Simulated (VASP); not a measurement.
# TaRu (P4/mmm) in VASP: further runs

Runs on TaRu. Level: r2SCAN. Tasks: single point.

Everything below comes from runs of VASP 6.6.1. Logs are shortened: lines on timing, memory, paths and dates and some standing lists are left out, and cuts for length are marked.

## 1. The cell of the first run

Symmetry: P4/mmm, No. 123, tetragonal system. Conventional cell: a = 3.364 Å, b = 3.364 Å, c = 2.860 Å, α = 90.00°, β = 90.00°, γ = 90.00°. Within 3.7 Å of Ta (site symmetry 4/mmm) lie 8 Ru at 2.78 Å and 6 Ta at 2.86 to 3.36 Å. Ru (site symmetry 4/mmm) has 8 Ta at 2.78 Å and 6 Ru at 2.86 to 3.36 Å within 3.7 Å.

## 2. Single point, r2SCAN

File POSCAR:

```
TaRu
1.0
    3.3644113408      0.0000000000      0.0000000000
    0.0000000000      3.3644113408      0.0000000000
    0.0000000000      0.0000000000      2.8597496397
Ta Ru
1 1
Direct
    0.5000000000      0.5000000000      0.5000000000
    0.0000000000      0.0000000000      0.0000000000
```

File INCAR.step1:

```
  ALGO = Normal
  EDIFF = 1E-4
  ENCUT = 520
  GGA = PE
  ISMEAR = 1
  LASPH = T
  LCHARG = F
  LREAL = F
  LWAVE = T
  NBANDS = 20
  NELM = 100
  PREC = Accurate
  SIGMA = 0.15
```

File INCAR.step2:

```
  ALGO = Normal
  EDIFF = 1E-6
  ENCUT = 520
  ISIF = 2
  ISMEAR = 1
  ISTART = 1
  LASPH = T
  LCHARG = F
  LMIXTAU = T
  LREAL = F
  LWAVE = F
  METAGGA = R2SCAN
  NBANDS = 20
  NELM = 100
  PREC = Accurate
  SIGMA = 0.15
```

File KPOINTS:

```
k-points
0
Gamma
  10 10 10
```

Potentials or basis: VASP PAW PBE potentials, release 64 (Ta_pv, Ru_pv).

The run is started by

```
$ cat potpaw_PBE.64/Ta_pv/POTCAR potpaw_PBE.64/Ru_pv/POTCAR > POTCAR
$ cp INCAR.step1 INCAR
$ mpirun -np 1 vasp_std > vasp.out
$ cp INCAR.step2 INCAR
$ mpirun -np 1 vasp_std > vasp.out
```

OUTCAR:

```text
EDIFF = 1E-6
   ENCUT = 520
   ISIF = 2
   ISMEAR = 1
   ISTART = 1
   LASPH = T
   LREAL = F
   METAGGA = R2SCAN
   NELM = 100
   PREC = Accurate

 ion  position               nearest neighbor table
   1  0.500  0.500  0.500-   2 2.78   2 2.78   2 2.78   2 2.78   2 2.78   2 2.78   2 2.78   2 2.78

   2  0.000  0.000  0.000-   1 2.78   1 2.78   1 2.78   1 2.78   1 2.78   1 2.78   1 2.78   1 2.78

  LATTYP: Found a simple tetragonal cell.
 ALAT       =     3.3644113408
 C/A-ratio  =     0.8500000000

  Lattice vectors:

 A1 = (   3.3644113408,   0.0000000000,   0.0000000000)
 A2 = (   0.0000000000,   3.3644113408,   0.0000000000)
 A3 = (   0.0000000000,   0.0000000000,   2.8597496397)

Analysis of symmetry for initial positions (statically):
=====================================================================
 Subroutine PRICEL returns:
 Original cell was already a primitive cell.

 Routine SETGRP: Setting up the symmetry group for a
 simple tetragonal supercell.

 Subroutine GETGRP returns: Found 16 space group operations
 (whereof 16 operations were pure point group operations)
 out of a pool of 16 trial point group operations.

The static configuration has the point symmetry D_4h.

Analysis of symmetry for dynamics (positions and initial velocities):
=====================================================================
 Subroutine PRICEL returns:
 Original cell was already a primitive cell.

 Routine SETGRP: Setting up the symmetry group for a
 simple tetragonal supercell.

 Subroutine GETGRP returns: Found 16 space group operations
 (whereof 16 operations were pure point group operations)
 out of a pool of 16 trial point group operations.

The dynamic configuration has the point symmetry D_4h.

 Subroutine INISYM returns: Found 16 space group operations
 (whereof 16 operations are pure point group operations),
 and found     1 'primitive' translations

----------------------------------------------------------------------------------------

                                     Primitive cell

  volume of cell :      32.3703

  direct lattice vectors                    reciprocal lattice vectors
     3.364411341  0.000000000  0.000000000     0.297228816  0.000000000  0.000000000
     0.000000000  3.364411341  0.000000000     0.000000000  0.297228816  0.000000000
     0.000000000  0.000000000  2.859749640     0.000000000  0.000000000  0.349680960

  length of vectors
[... 80 lines left out ...]
   ENCUT  =  520.0 eV  38.22 Ry    6.18 a.u.   6.26  6.26  5.32*2*pi/ulx,y,z
   NELM   =    100;   NELMIN=  2; NELMDL=  0     # of ELM steps
   EDIFF  = 0.1E-05   stopping-criterion for ELM
   LREAL  =      F    real-space projection
   EDIFFG = 0.1E-04   stopping-criterion for IOM
   NSW    =      0    number of steps for IOM
   IBRION =     -1    ionic relax: 0-MD 1-quasi-New 2-CG
   NFREE  =      0    steps in history (QN), initial steepest desc. (CG)
   ISIF   =      2    stress and relaxation
   ISYM   =      2    0-nonsym 1-usesym 2-fastsym
   POTIM  = 0.5000    time-step for ionic-motion
   TEBEG  =    0.0;   TEEND  =   0.0 temperature during run
   PSTRESS=    0.0 pullay stress
   NELECT =      25.0000    total number of electrons
   NUPDOWN=      -1.0000    fix difference up-down
   EMIN   =  10.00;   EMAX   =-10.00  energy-range for DOS
   EFERMI =   0.00;   METHOD = LEGACY
   ISMEAR =     1;   SIGMA  =   0.15  broadening in eV -4-tet -1-fermi 0-gaus
   EFERMI_NEDOS =   21; number of points for ismear=-14 and -15
   IALGO  =     38    algorithm
   IMIX   =      4    mixing-type and parameters
     AMIX     =   0.40;   BMIX     =  1.00
     AMIX_MAG =   1.60;   BMIX_MAG =  1.00
  volume/ion in A,a.u.               =      16.19       109.22
  Fermi-wavevector in a.u.,A,eV,Ry     =   1.502010  2.838387 30.695199  2.256033
  Thomas-Fermi vector in A             =   2.613306
   LORBIT       =      0    0 simple, 1 ext, 2 COOP (PROOUT), +10 PAW based schemes
   METAGGA = R2SCAN    functional components
   LHFCALC =     F    Hartree Fock is set to
   AEXX    =    0.0000 exact exchange contribution
   IVDW    =     0    specifies the selected vdW correction
   LEPSILON=     F    determine dielectric tensor
   LRPA    =     F    only Hartree local field effects (RPA)
 non-spin polarized calculation
 Methfessel and Paxton  Order N= 1 SIGMA  =   0.15
  energy-cutoff  :      520.00
  volume of cell :       32.37
 maximum number of plane-waves:       896
 NGX is ok and might be reduce to    28
   NGX = 13   NGY = 13   NGZ = 11

 number of electron      25.0000000 magnetization

 Free energy of the ion-electron system (eV)
  ---------------------------------------------------
  ext. energy  EPLUGINS =         0.00000000
  ---------------------------------------------------
  free energy    TOTEN  =       -74.47914744 eV

  energy without entropy =      -74.48119804  energy(sigma->0) =      -74.47983097

 E-fermi :   8.8230     XC(G=0): -14.3200

 val. band max:        8.8223557489   @ k =   0.5000   0.2000   0.2000
 cond. band min:       8.8266194302   @ k =   0.4000   0.4000   0.4000
 fundamental gap:      0.0042636812
 Fermi energy:         8.8229535364

 k-point     1 :       0.0000    0.0000    0.0000
  band No.  band energies     occupation
      1     -35.3679      2.00000
      2     -35.3679      2.00000
      3     -35.0455      2.00000
      4     -27.2094      2.00000
      5     -27.2093      2.00000
      6     -26.8368      2.00000
[... 541 lines left out ...]
     19      17.7624      0.00000
     20      19.3749      0.00000

 [... further k-points ...]

------------------------ aborting loop because EDIFF is reached ----------------------------------------

  FORCE on cell =-STRESS in cart. coord.  units (eV):
  Direction    XX          YY          ZZ          XY          YZ          ZX
  --------------------------------------------------------------------------------------
  -------------------------------------------------------------------------------------
  Total       -2.6202714     -2.6202714      2.1146447      0.0000000      0.0000000      0.0000000
  in kB     -129.6912487   -129.6912487    104.6650767      0.0000000      0.0000000      0.0000000
  external PRESSURE =     -51.5724735 kB  Pullay stress =       0.0000000 kB

 VOLUME and BASIS-vectors are now :
 -----------------------------------------------------------------------------
  energy-cutoff  :      520.00
  volume of cell :       32.37
      direct lattice vectors                 reciprocal lattice vectors
     3.364411341  0.000000000  0.000000000     0.297228816  0.000000000  0.000000000
     0.000000000  3.364411341  0.000000000     0.000000000  0.297228816  0.000000000
     0.000000000  0.000000000  2.859749640     0.000000000  0.000000000  0.349680960

 POSITION                                       TOTAL-FORCE (eV/Angst)
 -----------------------------------------------------------------------------------
      1.68221      1.68221      1.42987         0.000000      0.000000      0.000000
      0.00000      0.00000      0.00000         0.000000      0.000000      0.000000
 -----------------------------------------------------------------------------------
    total drift:                               -0.000000      0.000000      0.000000

  FREE ENERGIE OF THE ION-ELECTRON SYSTEM (eV)
  ---------------------------------------------------
  free  energy   TOTEN  =       -74.4791474412 eV

  energy  without entropy=      -74.4811980394  energy(sigma->0) =      -74.47983097
```

Wall time 4.5 min (1 thread of Intel Xeon Platinum 8259CL at 2.50GHz (Skylake/Cascade Lake), shared host); peak memory 0.22 GiB.

Results:

- Free energy: -74.4791 eV
- Pressure: -5.2 GPa
- Band gap on the k mesh: zero (an odd number of electrons rules out a gap without spin polarisation)

Levels at points of the mesh, in eV from the Fermi level:
| k point | band 11 | band 12 | band 13 | band 14 | band 15 | band 16 |
| --- | --- | --- | --- | --- | --- | --- |
| (0.00, 0.00, 0.00) | -1.26 | -1.26 | -0.01 | 2.47 | 4.62 | 4.72 |
| (0.50, 0.00, 0.00) | -2.38 | -1.17 | -0.60 | -0.14 | 0.41 | 2.07 |
| (0.50, 0.50, 0.00) | -0.82 | -0.44 | -0.07 | -0.07 | 0.15 | 3.72 |
| (0.00, 0.00, 0.50) | -2.65 | -1.47 | -1.28 | -0.65 | -0.65 | 2.15 |
| (0.50, 0.00, 0.50) | -0.24 | 1.32 | 1.39 | 2.03 | 2.54 | 4.13 |
| (0.50, 0.50, 0.50) | -3.09 | -1.92 | -0.21 | 0.62 | 4.20 | 4.78 |

Caveat: the stress differs along the axes, from -13 to 10 GPa; the PAW data sets were made with another functional, which shifts forces and pressure a little; spin-orbit coupling is left out, which moves the levels of the heavy elements.

## 3. Single point, r2SCAN

File POSCAR:

```
TaRu
1.0
    3.3163417337      0.0000000000      0.0000000000
    0.0000000000      3.3163417337      0.0000000000
    0.0000000000      0.0000000000      2.9432532887
Ta Ru
1 1
Direct
    0.5000000000      0.5000000000      0.5000000000
    0.0000000000      0.0000000000      0.0000000000
```

File INCAR.step1:

```
  PREC = Accurate
  ENCUT = 520
  ISMEAR = 1
  SIGMA = 0.15
  LREAL = False
  LASPH = True
  NELM = 100
  NBANDS = 20
  GGA = PE
  ALGO = Normal
  EDIFF = 1E-4
  LWAVE = True
  LCHARG = False
```

File INCAR.step2:

```
  PREC = Accurate
  ENCUT = 520
  EDIFF = 1E-7
  ISMEAR = 1
  SIGMA = 0.15
  LREAL = False
  LASPH = True
  NELM = 100
  ALGO = Normal
  ISIF = 2
  LWAVE = False
  LCHARG = True
  METAGGA = R2SCAN
  LMIXTAU = True
  LELF = True
  LVHAR = True
  NBANDS = 20
  ISTART = 1
```

File KPOINTS:

```
Automatic mesh
0
Gamma
  10 10 10
```

Potentials or basis: VASP PAW PBE potentials, release 64 (Ta_pv, Ru_pv).

The run is started by

```
$ cat potpaw_PBE.64/Ta_pv/POTCAR potpaw_PBE.64/Ru_pv/POTCAR > POTCAR
$ cp INCAR.step1 INCAR
$ mpirun -np 1 vasp_std > vasp.out
$ cp INCAR.step2 INCAR
$ mpirun -np 1 vasp_std > vasp.out
```

Run time: 5.6 min. Hardware: 1 thread of Intel Xeon Platinum 8259CL at 2.50GHz (Skylake/Cascade Lake), shared host; peak memory 0.22 GiB.

Results (log left out):

- Free energy: -74.5799 eV
- Pressure: -5.8 GPa
- Band gap on the k mesh: zero (an odd number of electrons rules out a gap without spin polarisation)

Stress tensor (GPa, compression positive):
```
-9.79  0.00  0.00
 0.00 -9.79  0.00
 0.00  0.00  2.03
```

Levels at points of the mesh, in eV from the Fermi level:
| k point | band 9 | band 10 | band 11 | band 12 | band 13 | band 14 | band 15 | band 16 | band 17 | band 18 |
| --- | --- | --- | --- | --- | --- | --- | --- | --- | --- | --- |
| (0.00, 0.00, 0.00) | -5.67 | -2.96 | -1.68 | -1.68 | 0.30 | 2.11 | 4.43 | 4.47 | 4.47 | 7.39 |
| (0.50, 0.00, 0.00) | -3.79 | -2.47 | -2.42 | -1.61 | -0.93 | -0.15 | 0.48 | 1.44 | 3.09 | 3.90 |
| (0.50, 0.50, 0.00) | -2.93 | -2.93 | -0.60 | -0.45 | -0.02 | -0.02 | 0.52 | 3.81 | 4.67 | 4.67 |
| (0.00, 0.00, 0.50) | -3.43 | -2.66 | -2.66 | -1.63 | -1.54 | -0.51 | -0.51 | 2.12 | 2.56 | 6.87 |
| (0.50, 0.00, 0.50) | -4.36 | -4.35 | -0.29 | 0.98 | 1.03 | 1.47 | 2.35 | 4.22 | 4.75 | 5.04 |
| (0.50, 0.50, 0.50) | -3.41 | -3.12 | -3.12 | -2.29 | -0.27 | 0.37 | 4.19 | 4.75 | 8.06 | 8.75 |

Caveat: the stress differs along the axes, from -10 to 2 GPa; the PAW data sets were made with another functional, which shifts forces and pressure a little; spin-orbit coupling is left out, which moves the levels of the heavy elements.

## 4. Single point, r2SCAN

File POSCAR:

```
TaRu
1.0
    3.0757336467      0.0000000000      0.0000000000
    0.0000000000      3.0757336467      0.0000000000
    0.0000000000      0.0000000000      3.4217536819
Ta Ru
1 1
Direct
    0.5000000000      0.5000000000      0.5000000000
    0.0000000000      0.0000000000      0.0000000000
```

File INCAR.step1:

```
ALGO = Normal
EDIFF = 1E-4
ENCUT = 520
GGA = PE
ISMEAR = 1
LASPH = T
LCHARG = F
LREAL = F
LWAVE = T
NBANDS = 20
NELM = 80
PREC = Accurate
SIGMA = 0.15
```

File INCAR.step2:

```
ALGO = Normal
EDIFF = 1E-6
ENCUT = 520
ISIF = 2
ISMEAR = 1
ISTART = 1
LASPH = T
LCHARG = F
LMIXTAU = T
LREAL = F
LWAVE = F
METAGGA = R2SCAN
NBANDS = 20
NELM = 80
PREC = Accurate
SIGMA = 0.15
```

File KPOINTS:

```
k-points
0
Gamma
  10 10 10
```

The run is started by

```
$ cat potpaw_PBE.64/Ta_pv/POTCAR potpaw_PBE.64/Ru_pv/POTCAR > POTCAR
$ cp INCAR.step1 INCAR
$ mpirun -np 1 vasp_std > vasp.out
$ cp INCAR.step2 INCAR
$ mpirun -np 1 vasp_std > vasp.out
```

Wall time 3.1 min (1 thread of Intel Xeon Platinum 8259CL at 2.50GHz (Skylake/Cascade Lake), shared host); peak memory 0.21 GiB.

The run converged. Its results:

```
Free energy            : -74.6844 eV
Pressure               : -6.4 GPa
Band gap on the k mesh : zero (an odd number of electrons rules out a gap without spin polarisation)
```

Stress tensor (GPa, compression positive):
```
-7.04  0.00  0.00
 0.00 -7.04  0.00
 0.00  0.00 -5.26
```

Levels at points of the mesh, in eV from the Fermi level:
```tsv
k point	band 10	band 11	band 12	band 13	band 14	band 15
(0.00, 0.00, 0.00)	-2.45	-2.45	-1.61	0.50	1.89	4.35
(0.50, 0.00, 0.00)	-2.75	-2.16	-2.00	-1.31	-0.71	0.56
(0.50, 0.50, 0.00)	-4.69	0.34	1.15	1.15	1.21	3.02
(0.00, 0.00, 0.50)	-2.53	-1.94	-1.94	-0.98	0.00	0.82
(0.50, 0.00, 0.50)	-3.50	-0.83	0.30	0.40	0.62	1.11
(0.50, 0.50, 0.50)	-3.28	-2.67	-2.67	-0.32	0.37	3.88
```

Caveat: the cell stands under tension; the PAW data sets were made with another functional, which shifts forces and pressure a little; spin-orbit coupling is left out, which moves the levels of the heavy elements.

## 5. Single point, r2SCAN

File POSCAR:

```
TaRu
1.0
    3.0419316393      0.0000000000      0.0000000000
    0.0000000000      3.0419316393      0.0000000000
    0.0000000000      0.0000000000      3.4982213852
Ta Ru
1 1
Direct
    0.5000000000      0.5000000000      0.5000000000
    0.0000000000      0.0000000000      0.0000000000
```

File INCAR.step1:

```
SYSTEM = TaRu
ALGO = Normal
EDIFF = 1E-4
ENCUT = 520
GGA = PE
ISMEAR = 1
LASPH = .True.
LCHARG = .False.
LREAL = .False.
LWAVE = .True.
NBANDS = 20
NELM = 60
PREC = Accurate
SIGMA = 0.15
```

File INCAR.step2:

```
SYSTEM = TaRu
ALGO = Normal
EDIFF = 1E-7
ENCUT = 520
ISIF = 2
ISMEAR = 1
ISTART = 1
LASPH = .True.
LCHARG = .True.
LELF = .True.
LMIXTAU = .True.
LREAL = .False.
LVHAR = .True.
LWAVE = .False.
METAGGA = R2SCAN
NBANDS = 20
NELM = 60
PREC = Accurate
SIGMA = 0.15
```

File KPOINTS:

```
k-points
0
Gamma
  10 10 10
  0 0 0
```

The run is started by

```
$ cat potpaw_PBE.64/Ta_pv/POTCAR potpaw_PBE.64/Ru_pv/POTCAR > POTCAR
$ cp INCAR.step1 INCAR
$ mpirun -np 1 vasp_std > vasp.out
$ cp INCAR.step2 INCAR
$ mpirun -np 1 vasp_std > vasp.out
```

Wall time 4.2 min (1 thread of Intel Xeon Platinum 8259CL at 2.50GHz (Skylake/Cascade Lake), shared host); peak memory 0.21 GiB.

The run converged. Its results:

| Quantity | Value |
| --- | --- |
| Free energy | -74.6783 eV |
| Pressure | -6.2 GPa |
| Band gap on the k mesh | zero (an odd number of electrons rules out a gap without spin polarisation) |

Stress tensor (GPa, compression positive):
```
-4.54  0.00  0.00
 0.00 -4.54  0.00
 0.00  0.00 -9.42
```

Levels at points of the mesh, in eV from the Fermi level:
| k point | band 9 | band 10 | band 11 | band 12 | band 13 | band 14 | band 15 | band 16 |
| --- | --- | --- | --- | --- | --- | --- | --- | --- |
| (0.00, 0.00, 0.00) | -5.49 | -2.31 | -2.31 | -1.23 | 0.38 | 2.10 | 4.52 | 4.57 |
| (0.50, 0.00, 0.00) | -3.40 | -2.72 | -1.92 | -1.81 | -1.12 | -0.84 | 0.78 | 2.06 |
| (0.50, 0.50, 0.00) | -4.70 | -4.70 | 0.65 | 1.51 | 1.51 | 1.57 | 3.48 | 4.71 |
| (0.00, 0.00, 0.50) | -3.77 | -2.50 | -1.68 | -1.68 | -0.68 | -0.16 | 1.14 | 1.14 |
| (0.50, 0.00, 0.50) | -3.26 | -3.18 | -0.96 | 0.42 | 0.48 | 0.95 | 0.96 | 4.32 |
| (0.50, 0.50, 0.50) | -3.45 | -3.29 | -2.47 | -2.47 | -0.29 | 0.68 | 3.75 | 5.51 |

Caveat: the cell stands under tension; the PAW data sets were made with another functional, which shifts forces and pressure a little; spin-orbit coupling is left out, which moves the levels of the heavy elements.

## 6. Summary

```csv
cell,gap on the mesh (eV),pressure (GPa)
"a = 3.364, b = 3.364, c = 2.860 Å, 2 atoms",none,-5.2
"a = 3.316, b = 3.316, c = 2.943 Å, 2 atoms",none,-5.8
"a = 3.076, b = 3.076, c = 3.422 Å, 2 atoms",none,-6.4
"a = 3.042, b = 3.042, c = 3.498 Å, 2 atoms",none,-6.2
```

Alike in all rows: task single point; level r2SCAN; potentials or basis VASP PAW PBE potentials, release 64 (Ta_pv, Ru_pv); no spin polarisation; k mesh 10 × 10 × 10; cutoff (eV) 520; smearing methfessel-paxton 0.15 eV.

Caveats: the PAW data sets were made with another functional, which shifts forces and pressure a little; spin-orbit coupling is left out, which moves the levels of the heavy elements; the cell stands under tension (at least some runs); the stress differs along the axes, from -13 to 10 GPa (at least some runs); the stress differs along the axes, from -10 to 2 GPa (at least some runs).

Absolute energies hang on the potentials; compare differences alone.

The gap in the log of VASP goes by the Fermi energy; the results here count the filled bands.